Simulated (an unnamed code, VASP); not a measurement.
# Cross-check of Hf33O64 (start site: Hf_i (6-fold void)) between VASP and the unnamed code

Wanted: the spread between two codes on one cell, functional and k mesh. The cell is taken from a series of runs on this material, whose earlier steps may have relaxed, scaled, displaced or heated it; both programs get it as it stands.

Calculated with the unnamed code; plane waves, with VASP 6.6.1 beside it; r2SCAN.

### Step 1. Set-up

The cell holds 97 atoms: 33 Hf and 64 O. Cell: a = 10.229 Å, b = 10.363 Å, c = 10.593 Å, α = 90.0°, β = 99.5°, γ = 90.0°. It derives from HfO2 (HfO2 (P2_1/c)). Nearest the centre at fractional (0.435, 0.235, 0.483): Hf33 at 0.16 Å, O47 at 1.96 Å, O78 at 2.03 Å, O44 at 2.04 Å, O40 at 2.07 Å, O73 at 2.08 Å, O35 at 2.40 Å, O34 at 2.43 Å.

### Step 2. VASP: single point, r2SCAN

With cell and atoms fixed, the geometry can't cause a difference; cores, projectors, grids and the points listed under the comparison can.

Lines of VASP's logs that name or quote its potential files are left out.

Contents of INCAR:

```
SYSTEM = Hf33O64
PREC = Accurate
ENCUT = 580
EDIFF = 1E-06
NELM = 120
ISMEAR = -1
SIGMA = 0.01
LREAL = Auto
ALGO = Normal
METAGGA = R2SCAN
LASPH = .TRUE.
NBANDS = 424
LORBIT = 11
LWAVE = .FALSE.
LCHARG = .FALSE.
ISIF = 2
ISYM = 0
GGA_COMPAT = .FALSE.
LMIXTAU = .TRUE.
```

Contents of POSCAR:

```
Hf33O64
1.0
   10.2294504898      0.0000000000      0.0087819208
    0.0000000000     10.3626286749      0.0000000000
   -1.7504376039      0.0000000000     10.4476751421
Hf O
33 64
Direct
    0.1286378876      0.2310988771      0.3554404284
    0.3560407144      0.4986481922      0.3926242201
    0.3628524119      0.2710016183      0.1459428563
[... 3 atom lines left out ...]
    0.3401562890      0.2733140249      0.6873632795
    0.1328523302      0.0179795302      0.6089199213
[... 1 atom line left out ...]
    0.3578165135      0.9612997977      0.3954914408
[... 5 atom lines left out ...]
    0.1346287527      0.5247170487      0.6048601397
    0.6675837466      0.2299194877      0.3368787350
[... 3 atom lines left out ...]
    0.6424821384      0.2314241398      0.8511790028
[... 1 atom line left out ...]
    0.8624988971      0.2700301400      0.6422487124
    0.6450586042      0.0136831394      0.6033686081
[... 7 atom lines left out ...]
    0.6380097347      0.5194955464      0.6018550767
    0.4351158295      0.2289385079      0.4701413038
    0.2359050228      0.3608382980      0.4922928817
    0.3023452871      0.1413579164      0.2979196338
[... 1 atom line left out ...]
    0.2314242372      0.3860797971      0.2434434308
    0.0488235917      0.1700859571      0.1706332958
    0.4654274245      0.4174008856      0.0808934722
    0.4785166358      0.3379455164      0.3284043039
    0.0414891744      0.0787677343      0.4225949721
[... 1 atom line left out ...]
    0.2704471965      0.1252489924      0.7776605044
    0.2846945443      0.1248417702      0.5303844909
    0.2118930310      0.3879596500      0.7515957441
    0.0383760732      0.1700844663      0.6740518249
    0.4666859914      0.4017084594      0.5704408590
    0.4658785557      0.3386102810      0.8334307442
[... 1 atom line left out ...]
    0.2234882935      0.8672737754      0.4902669053
    0.2740129927      0.6311317269      0.2587774950
[... 1 atom line left out ...]
    0.2239059141      0.8857979599      0.2399036349
[... 2 atom lines left out ...]
    0.4666938648      0.8326097151      0.3245588295
[... 3 atom lines left out ...]
    0.2758096079      0.6262384918      0.5103511234
[... 2 atom lines left out ...]
    0.4695357738      0.9119333131      0.5731524401
[... 2 atom lines left out ...]
    0.7254386983      0.3681157981      0.4835455266
    0.7900318653      0.1167822828      0.2510501793
[... 1 atom line left out ...]
    0.7306211454      0.3770543661      0.2313853925
    0.5416624542      0.1672019907      0.1718366269
[... 2 atom lines left out ...]
    0.5423773325      0.0860682842      0.4194556123
[... 1 atom line left out ...]
    0.7707636445      0.1182402755      0.7537217446
    0.7811034641      0.1271392123      0.5035145744
    0.7219543925      0.3774257661      0.7338350640
    0.5284088322      0.1717970989      0.6560406947
[... 2 atom lines left out ...]
    0.5340978059      0.0864028541      0.9161917992
    0.7245282323      0.8707821607      0.4878877630
[... 6 atom lines left out ...]
    0.5334477375      0.5846655639      0.4214933056
[... 4 atom lines left out ...]
    0.5310844985      0.6589216523      0.6727775083
[... 2 atom lines left out ...]
    0.5328683332      0.5849738995      0.9242118560
```

Contents of KPOINTS:

```
Points of the shifted mesh
8
Reciprocal
 0.2500000000  0.2500000000  0.2500000000 1
 0.2500000000  0.2500000000  0.7500000000 1
 0.2500000000  0.7500000000  0.2500000000 1
 0.2500000000  0.7500000000  0.7500000000 1
 0.7500000000  0.2500000000  0.2500000000 1
 0.7500000000  0.2500000000  0.7500000000 1
 0.7500000000  0.7500000000  0.2500000000 1
 0.7500000000  0.7500000000  0.7500000000 1
```

PAW data sets: Hf_pv and O (PBE family, release 64).

Command:

```bash
export OMP_NUM_THREADS=3
mpirun -np 1 vasp_std
```

The log of the run:

```text
[banner, memory and clock lines left out]
running    1 mpi-ranks, on    1 nodes
[...]
Offloading initialized ...    1 GPUs detected
[...]
|                                                                             |
|               ----> ADVICE to this user running VASP <----                  |
|                                                                             |
|     You enforced a specific xc type in the INCAR file but a different       |
|     [... a line on the potential file left out ...]
|     I HOPE YOU KNOW WHAT YOU ARE DOING!                                     |
|                                                                             |

 LDA part: xc-table for (None), standard interpolation
 POSCAR, INCAR and KPOINTS ok, starting setup
[...]
entering main loop
       N       E                     dE             d eps       ncg     rms          rms(c)
DAV:   1     0.415278607832E+04    0.41528E+04   -0.44314E+05  6784   0.189E+03
DAV:   2    -0.215277202192E+04   -0.63056E+04   -0.60974E+04  8080   0.488E+02
DAV:   3    -0.260651609868E+04   -0.45374E+03   -0.45046E+03  7808   0.114E+02
DAV:   4    -0.261678196144E+04   -0.10266E+02   -0.10207E+02  7880   0.177E+01
[...]
DAV:  18    -0.223875458219E+04    0.84067E-05   -0.68391E-05  7848   0.154E-02    0.446E-02
DAV:  19    -0.223875457715E+04    0.50354E-05   -0.31181E-05  7584   0.101E-02    0.158E-02
DAV:  20    -0.223875457810E+04   -0.94164E-06   -0.57437E-06  6304   0.409E-03
   1 F= -.22387546E+04 E0= -.22387502E+04  d E =-.868390E-02
```

OUTCAR, selected parts (step 2):

```text
  FREE ENERGIE OF THE ION-ELECTRON SYSTEM (eV)
  ---------------------------------------------------
  free  energy   TOTEN  =     -2238.7545780954 eV

  energy  without entropy=    -2238.7458941976  energy(sigma->0) =    -2238.75023615
```

Harder data sets than Hf_pv exist (the GW ones), and pressures, volumes and forces can shift noticeably with them.

### Step 3. The unnamed code: single point, r2SCAN

The unnamed code runs on its PAW soft_1 files.

The same cell, functional, mesh and smearing now go to the unnamed code.

Contents of input.yaml:

```yaml
crystal:
  checkpoint: "../qp4.relax.run"
  host: checkpoint
basis:
  ecutwfc: 500
  xc_grid: 2
hamiltonian:
  xc: r2scan
  pseudopotentials: { kind: paw, paw: { folder: soft_1 } }
kpoints:
  mp_grid: { grid: [2, 2, 2], shift: [0.5, 0.5, 0.5] }
scf:
  occupations: { method: fermi_dirac, width: 0.01 }
  max_iter: 100
output:
  forces: true
  eigenvalues: true
  charged_corrections: { defect_position: [0.434648, 0.235182, 0.483403] }
checkpoint:
  read: "../qp4.relax.run"
  write: "../qp4.point_neutral.run"
  compress: false
  write_wavefunctions: false
  write_every: 100000
```

Command:

```bash
dft run input.yaml --threads 32 --pin off --max-ram 56524MiB --backend cuda --events-out ev --progress --plain --runs-dir out --max-vram 78GiB
```

The log of the run:

```text
checkpoint.read: the saved state was converged at a total charge of 4 e, and this run's is 0 e: a saved density that it takes is scaled to its electron count
crystal.checkpoint: the structure is that of <dir>, a `relax` run, at its step 7: its result, under r2scan at a charge of 4 e; 97 atoms read, 0 with a starting moment; this deck's charge is 0 e; cryst [...]
Engine: dft, aarch64-unknown-linux-gnu
[...]
Pseudopotential: Hf, paw, valence charge 26, recommended cutoff 500 eV (meta_gga), soft_1/Hf.paw
Pseudopotential: O, paw, valence charge 6, recommended cutoff 500 eV (meta_gga), soft_1/O.paw
Functional definition: r2SCAN
[...]
Crystal: 97 atoms, lattice volume = 1107.655 Å³
Basis set: ecut = 500 eV, 28081 PW (Γ), exchange–correlation on 150×160×160 points (8 copies of the dense FFT grid, shifted against one another)
[...]
preconditioner: auto → LDOS  [metal: Δε(μ)=0.018 eV  Ē_g=18.843 eV  σ=0.010 eV  W_gap=0.41  n_scr=414 (ndim 8)  ℏωp=38.3 eV  f_vac=0.082  D(μ)=24.07/eV (n_scr^D=150)  β→1.0]
[...]
SCF iter   4: F=—  HF=-555794.356471 eV  |F-HF|=—  |Δ(HF+E_count)|=   7.32e-2  Δρ=2.40e-3  dr2=2.15e-1  dr2_τ=1.07e-2  ethr=6.01e-5  ⟨swp⟩=4.5  Hψ=5811  notcnv=0  defer=345
automatic band count: iteration 4 solves 720 bands in place of 746: the levels show a gap, and the empty bands left out lie too high to hold charge; the band table lists the bands solved (type scf.n_e [...]
SCF iter   5: F=—  HF=-555794.346337 eV  |F-HF|=—  |Δ(HF+E_count)|=   1.01e-2  Δρ=1.42e-3  dr2=2.84e-2  dr2_τ=2.87e-3  ethr=1.73e-5  ⟨swp⟩=4.2  Hψ=7593  notcnv=0  defer=444
automatic band count: iteration 5 solves 746 bands in place of 720: the levels no longer show a gap clear of their residuals, so the SCF keeps every band
[...]
SCF 1 converged in 16 iterations: F = -555794.348665 eV  dr2 = 2.94e-8
[...]
SCF converged after 16 iterations
[...]
```

Wall time 8.1 s (1 × NVIDIA GB200 (shared by up to 2 runs) with 32 threads of Arm Neoverse V2, shared host); peak memory 1.7 GiB.

### Step 4. Comparison

Known differences besides the potentials themselves: VASP keeps PBE cores, the unnamed code makes them for the functional; the data sets hold 1242 valence electrons in the unnamed code (on its PAW soft_1 files) and 714 in VASP; the cutoff is 500 eV in the unnamed code and 580 eV in VASP (PREC = Accurate, projectors in real space). Total energies have different zeros and are not compared.

Forces on 8 of the 97 atoms, those with the largest forces and the largest differences (eV/Å; atoms numbered as in POSCAR):

```
atom        unnamed x, y, z           VASP x, y, z
 Hf2   0.513, -2.139, 0.587   0.551, -2.072, 0.614
 Hf4    0.377, 0.261, 0.408    0.301, 0.257, 0.262
 Hf7  1.869, -0.445, -3.160  1.893, -0.462, -3.086
Hf10    0.354, 1.956, 1.051    0.382, 1.865, 1.089
Hf17  -2.050, -0.381, 1.015  -2.040, -0.358, 0.916
Hf33   -1.817, 0.866, 1.383   -1.824, 0.871, 1.396
 O40   0.511, 1.281, -1.601   0.441, 1.171, -1.549
 O73  1.230, -2.048, -0.633  1.180, -1.956, -0.533
```

The forces differ by 45 meV/Å r.m.s., which is 7.9 % of the r.m.s. force of 0.570 eV/Å (both taken over all components).

### Step 5. What came out

```json
{
 "r.m.s. force difference (single point, r2SCAN)": "7.9 % of the r.m.s. force"
}
```

The r.m.s. force difference is 7.9 % of the r.m.s. force (single point, r2SCAN), beyond the 3 % picked in this series as the mark of a large difference. The data sets hold unlike numbers of valence electrons (1242 in the unnamed code and 714 in VASP), so part of the differences may come from the potentials. What causes the difference of the single point, r2SCAN pair stays open here. Such differences can come from data sets, numerical settings and the points named under the comparisons, not from the functional's error against experiment.

[Lines on the potential files, build, host, timing and source positions are cut from VASP's logs without a mark.]

[Logs are printed without paths, hosts, clocks, repeated set-up lines and the standing remarks that a program may print on its own settings, such as how far it seeks lower states.]

[Hosts, paths, dates, database ids (printed as entryN), source tags and the programs' standing remarks are cut or masked in the printed files.]

[VASP runs that did not converge can be left out without a line of their own.]
